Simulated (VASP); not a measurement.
# Mn3Al (P1) in VASP: single point with PBEsol

Aim: the single point of Mn3Al with PBEsol.

Program: VASP 6.6.1. These are calculated values, not measurements. Logs are shortened: lines on timing, memory, paths and dates and some standing lists are left out, and cuts for length are marked.

## (1) The cell of the first run

The typed cell holds 4 atoms: a = 4.042 Å, b = 4.042 Å, c = 4.042 Å, α = 60.00°, β = 60.00°, γ = 60.00°.

## (2) Single point, PBEsol, collinear spin, ferromagnetic start (atoms moved at random)

The input, INCAR:

```
PREC = Accurate ; ENCUT = 520
EDIFF = 1E-7 ; ISMEAR = -1
SIGMA = 0.05 ; LREAL = False
LASPH = True ; NELM = 150
ALGO = Fast ; ISIF = 2
LWAVE = False ; LCHARG = False
ISPIN = 2 ; MAGMOM = 4 4 4 0
LORBIT = 11 ; LMAXMIX = 4
GGA = PS ; NBANDS = 33
```

The input, KPOINTS:

```
Automatic mesh
0
Gamma
  8 8 8
```

The input, POSCAR:

```
Mn3Al
1.0
    0.0000000000      2.8580280000      2.8580280000
    2.8580280000      0.0000000000      2.8580280000
    2.8580280000      2.8580280000      0.0000000000
Mn Al
3 1
Direct
   -0.0065990000      0.0067650000     -0.0067840000
    0.2474750000      0.2479880000      0.2541040000
    0.7538360000      0.7472780000      0.7570240000
    0.4995670000      0.4954760000      0.4967200000
```

Potentials or basis: VASP PAW PBE potentials, release 64 (Mn_pv, Al).

Run with:

```
$ cat potpaw_PBE.64/Mn_pv/POTCAR potpaw_PBE.64/Al/POTCAR > POTCAR
$ mpirun -np 1 vasp_std > vasp.out
```

OUTCAR:

```text
PREC = Accurate
   ENCUT = 520
   EDIFF = 1E-7
   ISMEAR = -1
   LREAL = False
   LASPH = True
   NELM = 150
   ISIF = 2
   ISPIN = 2
   LORBIT = 11
   GGA = PS

 ion  position               nearest neighbor table
   1  0.993  0.007  0.993-   3 2.43   2 2.44   3 2.44   2 2.46   2 2.50   2 2.50   3 2.51   3 2.52
                             4 2.83   4 2.84   4 2.84   4 2.87   4 2.88   4 2.89
   2  0.247  0.248  0.254-   1 2.44   4 2.45   1 2.46   4 2.47   4 2.48   1 2.50   4 2.50   1 2.50
                             3 2.83   3 2.84   3 2.85   3 2.86   3 2.87   3 2.88
   3  0.754  0.747  0.757-   1 2.43   4 2.44   1 2.44   4 2.46   4 2.47   1 2.51   1 2.52   4 2.53
                             2 2.83   2 2.84   2 2.85   2 2.86   2 2.87   2 2.88
   4  0.500  0.495  0.497-   3 2.44   2 2.45   3 2.46   2 2.47   3 2.47   2 2.48   2 2.50   3 2.53
                             1 2.83   1 2.84   1 2.84   1 2.87   1 2.88   1 2.89

  LATTYP: Found a face centered cubic cell.
 ALAT       =     5.7160560000

  Lattice vectors:

 A1 = (   0.0000000000,   2.8580280000,   2.8580280000)
 A2 = (   2.8580280000,   0.0000000000,   2.8580280000)
 A3 = (   2.8580280000,   2.8580280000,   0.0000000000)

Analysis of symmetry for initial positions (statically):
=====================================================================
 Subroutine PRICEL returns:
 Original cell was already a primitive cell.

 Routine SETGRP: Setting up the symmetry group for a
 face centered cubic supercell.

 Subroutine GETGRP returns: Found  1 space group operations
 (whereof  1 operations were pure point group operations)
 out of a pool of 48 trial point group operations.

The static configuration has the point symmetry C_1 .

Analysis of symmetry for dynamics (positions and initial velocities):
=====================================================================
 Subroutine PRICEL returns:
 Original cell was already a primitive cell.

 Routine SETGRP: Setting up the symmetry group for a
 face centered cubic supercell.

 Subroutine GETGRP returns: Found  1 space group operations
 (whereof  1 operations were pure point group operations)
 out of a pool of 48 trial point group operations.

The dynamic configuration has the point symmetry C_1 .

Analysis of structural, dynamic, and magnetic symmetry:
=====================================================================
 Subroutine PRICEL returns:
 Original cell was already a primitive cell.

 Routine SETGRP: Setting up the symmetry group for a
 face centered cubic supercell.

 Subroutine GETGRP returns: Found  1 space group operations
 (whereof  1 operations were pure point group operations)
 out of a pool of 48 trial point group operations.

The overall configuration has the point symmetry C_1 .

 Subroutine INISYM returns: Found  1 space group operations
 (whereof  1 operations are pure point group operations),
 and found     1 'primitive' translations

----------------------------------------------------------------------------------------

                                     Primitive cell

  volume of cell :      46.6906

  direct lattice vectors                    reciprocal lattice vectors
     0.000000000  2.858028000  2.858028000    -0.174945802  0.174945802  0.174945802
     2.858028000  0.000000000  2.858028000     0.174945802 -0.174945802  0.174945802
     2.858028000  2.858028000  0.000000000     0.174945802  0.174945802 -0.174945802

  length of vectors
     4.041861959  4.041861959  4.041861959     0.303015017  0.303015017  0.303015017

  position of ions in fractional coordinates (direct lattice)
     0.993401000  0.006765000  0.993216000
     0.247475000  0.247988000  0.254104000
     0.753836000  0.747278000  0.757024000
     0.499567000  0.495476000  0.496720000

  ion indices of the primitive-cell ions
   primitive index   ion index
                 1           1
                 2           2
                 3           3
                 4           4

----------------------------------------------------------------------------------------

 KPOINTS: Automatic mesh

Automatic generation of k-mesh.
 Grid dimensions read from file:
 generate k-points for:    8    8    8

[... 21 lines left out ...]
  0.125000  0.000000  0.000000      2.000000
  0.000000  0.125000  0.000000      2.000000
  0.000000  0.000000  0.125000      2.000000
  0.125000  0.125000  0.125000      2.000000
  0.250000  0.000000  0.000000      2.000000
[... 16 lines left out ...]
  0.125000  0.000000  0.250000      2.000000
  0.125000  0.125000 -0.125000      2.000000
 [... further k-points ...]
   k-points           NKPTS =    260   k-points in BZ     NKDIM =    260   number of bands    NBANDS=     33
   number of dos      NEDOS =    301   number of ions     NIONS =      4
   total plane-waves  NPLWV =  27000
   dimension x,y,z NGX =    30 NGY =   30 NGZ =   30
   dimension x,y,z NGXF=    60 NGYF=   60 NGZF=   60
   ions per type =               3   1
   NGX,Y,Z   is equivalent  to a cutoff of  12.34, 12.34, 12.34 a.u.
   NGXF,Y,Z  is equivalent  to a cutoff of  24.68, 24.68, 24.68 a.u.
 SYSTEM =  unknown system
   PREC   = accura    normal or accurate (medium, high low for compatibility)
   ISTART =      0    job   : 0-new  1-cont  2-samecut
   ICHARG =      2    charge: 1-file 2-atom 10-const
   ISPIN  =      2    spin polarized calculation?
   LNONCOLLINEAR =      F non collinear calculations
   LSORBIT =      F    spin-orbit coupling
   LASPH  =      T    aspherical Exc in radial PAW
   ENCUT  =  520.0 eV  38.22 Ry    6.18 a.u.   7.52  7.52  7.52*2*pi/ulx,y,z
   NELM   =    150;   NELMIN=  2; NELMDL= -5     # of ELM steps
   EDIFF  = 0.1E-06   stopping-criterion for ELM
   LREAL  =      F    real-space projection
   EDIFFG = 0.1E-05   stopping-criterion for IOM
   NSW    =      0    number of steps for IOM
   IBRION =     -1    ionic relax: 0-MD 1-quasi-New 2-CG
   NFREE  =      0    steps in history (QN), initial steepest desc. (CG)
   ISIF   =      2    stress and relaxation
   ISYM   =      2    0-nonsym 1-usesym 2-fastsym
   POTIM  = 0.5000    time-step for ionic-motion
   TEBEG  =    0.0;   TEEND  =   0.0 temperature during run
   PSTRESS=    0.0 pullay stress
   NELECT =      42.0000    total number of electrons
   NUPDOWN=      -1.0000    fix difference up-down
   EMIN   =  10.00;   EMAX   =-10.00  energy-range for DOS
   EFERMI =   0.00;   METHOD = LEGACY
   ISMEAR =    -1;   SIGMA  =   0.05  broadening in eV -4-tet -1-fermi 0-gaus
   EFERMI_NEDOS =   21; number of points for ismear=-14 and -15
   IALGO  =     68    algorithm
   IMIX   =      4    mixing-type and parameters
     AMIX     =   0.40;   BMIX     =  1.00
     AMIX_MAG =   1.60;   BMIX_MAG =  1.00
  volume/ion in A,a.u.               =      11.67        78.77
  Fermi-wavevector in a.u.,A,eV,Ry     =   1.580331  2.986393 33.979826  2.497447
  Thomas-Fermi vector in A             =   2.680575
   LORBIT       =     11    0 simple, 1 ext, 2 COOP (PROOUT), +10 PAW based schemes
   GGA     = PS    functional components
   LHFCALC =     F    Hartree Fock is set to
   AEXX    =    0.0000 exact exchange contribution
   IVDW    =     0    specifies the selected vdW correction
   LEPSILON=     F    determine dielectric tensor
   LRPA    =     F    only Hartree local field effects (RPA)
 spin polarized calculation
 RMM-DIIS sequential band-by-band and
  energy-cutoff  :      520.00
  volume of cell :       46.69
 maximum number of plane-waves:      1283
   NGX = 15   NGY = 15   NGZ = 15

 number of electron      42.0000000 magnetization      12.0000000

 number of electron      42.0000001 magnetization       2.4559774

 Free energy of the ion-electron system (eV)
  ---------------------------------------------------
  ext. energy  EPLUGINS =         0.00000000
  ---------------------------------------------------
  free energy    TOTEN  =       -33.42109377 eV

  energy without entropy =      -33.37000233  energy(sigma->0) =      -33.39554805

 E-fermi :   9.6890     XC(G=0): -13.1435

 val. band max:        9.6886080477   @ k =   0.0000   0.3750   0.0000
 cond. band min:       9.6893847088   @ k =   0.3750  -0.1250  -0.2500
 fundamental gap:      0.0007766612
 Fermi energy:         9.6890390780

 spin component 1

 k-point     1 :       0.0000    0.0000    0.0000
  band No.  band energies     occupation
      1     -38.7507      1.00000
      2     -38.7438      1.00000
      3     -38.7379      1.00000
      4     -38.3592      1.00000
      5     -38.3588      1.00000
      6     -38.3560      1.00000
[... 853 lines left out ...]
     32      17.6828      0.00000
     33      19.7067      0.00000

 [... further k-points ...]

 spin component 2

 k-point     1 :       0.0000    0.0000    0.0000
  band No.  band energies     occupation
      1     -37.8746      1.00000
      2     -37.8571      1.00000
      3     -37.8490      1.00000
      4     -37.4835      1.00000
      5     -37.4828      1.00000
      6     -37.4820      1.00000
[... 853 lines left out ...]
     32      17.8987      0.00000
     33      19.9103      0.00000

 [... further k-points ...]

------------------------ aborting loop because EDIFF is reached ----------------------------------------

  FORCE on cell =-STRESS in cart. coord.  units (eV):
  Direction    XX          YY          ZZ          XY          YZ          ZX
  --------------------------------------------------------------------------------------
  -------------------------------------------------------------------------------------
  Total       -2.6556740     -2.6647802     -2.6415259     -0.0616995     -0.0282955     -0.1271843
  in kB      -91.1288551    -91.4413328    -90.6433645     -2.1172032     -0.9709531     -4.3643010
  external PRESSURE =     -91.0711842 kB  Pullay stress =       0.0000000 kB

 VOLUME and BASIS-vectors are now :
 -----------------------------------------------------------------------------
  energy-cutoff  :      520.00
  volume of cell :       46.69
      direct lattice vectors                 reciprocal lattice vectors
     0.000000000  2.858028000  2.858028000    -0.174945802  0.174945802  0.174945802
     2.858028000  0.000000000  2.858028000     0.174945802 -0.174945802  0.174945802
     2.858028000  2.858028000  0.000000000     0.174945802  0.174945802 -0.174945802

 POSITION                                       TOTAL-FORCE (eV/Angst)
 -----------------------------------------------------------------------------------
      2.85797      5.67781      2.85850         0.005071      0.231151     -0.036899
      1.43499      1.43353      1.41605        -0.138016     -0.076621      0.058325
      4.29934      4.31808      4.29023        -0.204945     -0.397918     -0.119271
      2.83572      2.84742      2.84386         0.337889      0.243389      0.097844
 -----------------------------------------------------------------------------------
    total drift:                               -0.000149     -0.000218      0.000854

  FREE ENERGIE OF THE ION-ELECTRON SYSTEM (eV)
  ---------------------------------------------------
  free  energy   TOTEN  =       -33.4210937678 eV

  energy  without entropy=      -33.3700023283  energy(sigma->0) =      -33.39554805

 total charge

# of ion       s       p       d       tot
------------------------------------------
    1        0.398   6.376   5.072  11.846
    2        0.363   6.359   5.184  11.906
    3        0.363   6.360   5.185  11.907
    4        0.418   0.454   0.000   0.872
--------------------------------------------------
tot          1.542  19.549  15.440  36.531

 magnetization (x)

# of ion       s       p       d       tot
------------------------------------------
    1       -0.005  -0.003   0.803   0.795
    2        0.002  -0.002   0.831   0.831
    3        0.002  -0.002   0.825   0.825
    4       -0.002  -0.016   0.000  -0.018
--------------------------------------------------
tot         -0.003  -0.022   2.459   2.434
```

It took 24 min on 1 thread of Oxide Virtual Turin-like, shared host; peak memory 0.57 GiB.

What came out:

```yaml
Free_energy: -33.4211 eV
Pressure: -9.1 GPa
Largest_force: 0.463 eV/Å
Net_moment: 2.46 μB per cell
Site_moments: Mn +0.80, +0.83, +0.82; Al -0.02 μB
Valence_electrons_inside_the_program's_atomic_spheres: Mn 11.85, 11.91 (each value once); Al 0.87
```

Forces in eV/Å, atoms in the order of the input:
```
Mn   0.005  0.231 -0.037
Mn  -0.138 -0.077  0.058
Mn  -0.205 -0.398 -0.119
Al   0.338  0.243  0.098
```

Stress tensor (GPa, compression positive):
```
-9.11 -0.21 -0.44
-0.21 -9.14 -0.10
-0.44 -0.10 -9.06
```

Caveat: the cell differs from its parent crystal (atoms moved at random); the cell stands under tension; the PAW data sets were made with another functional, which shifts forces and pressure a little.
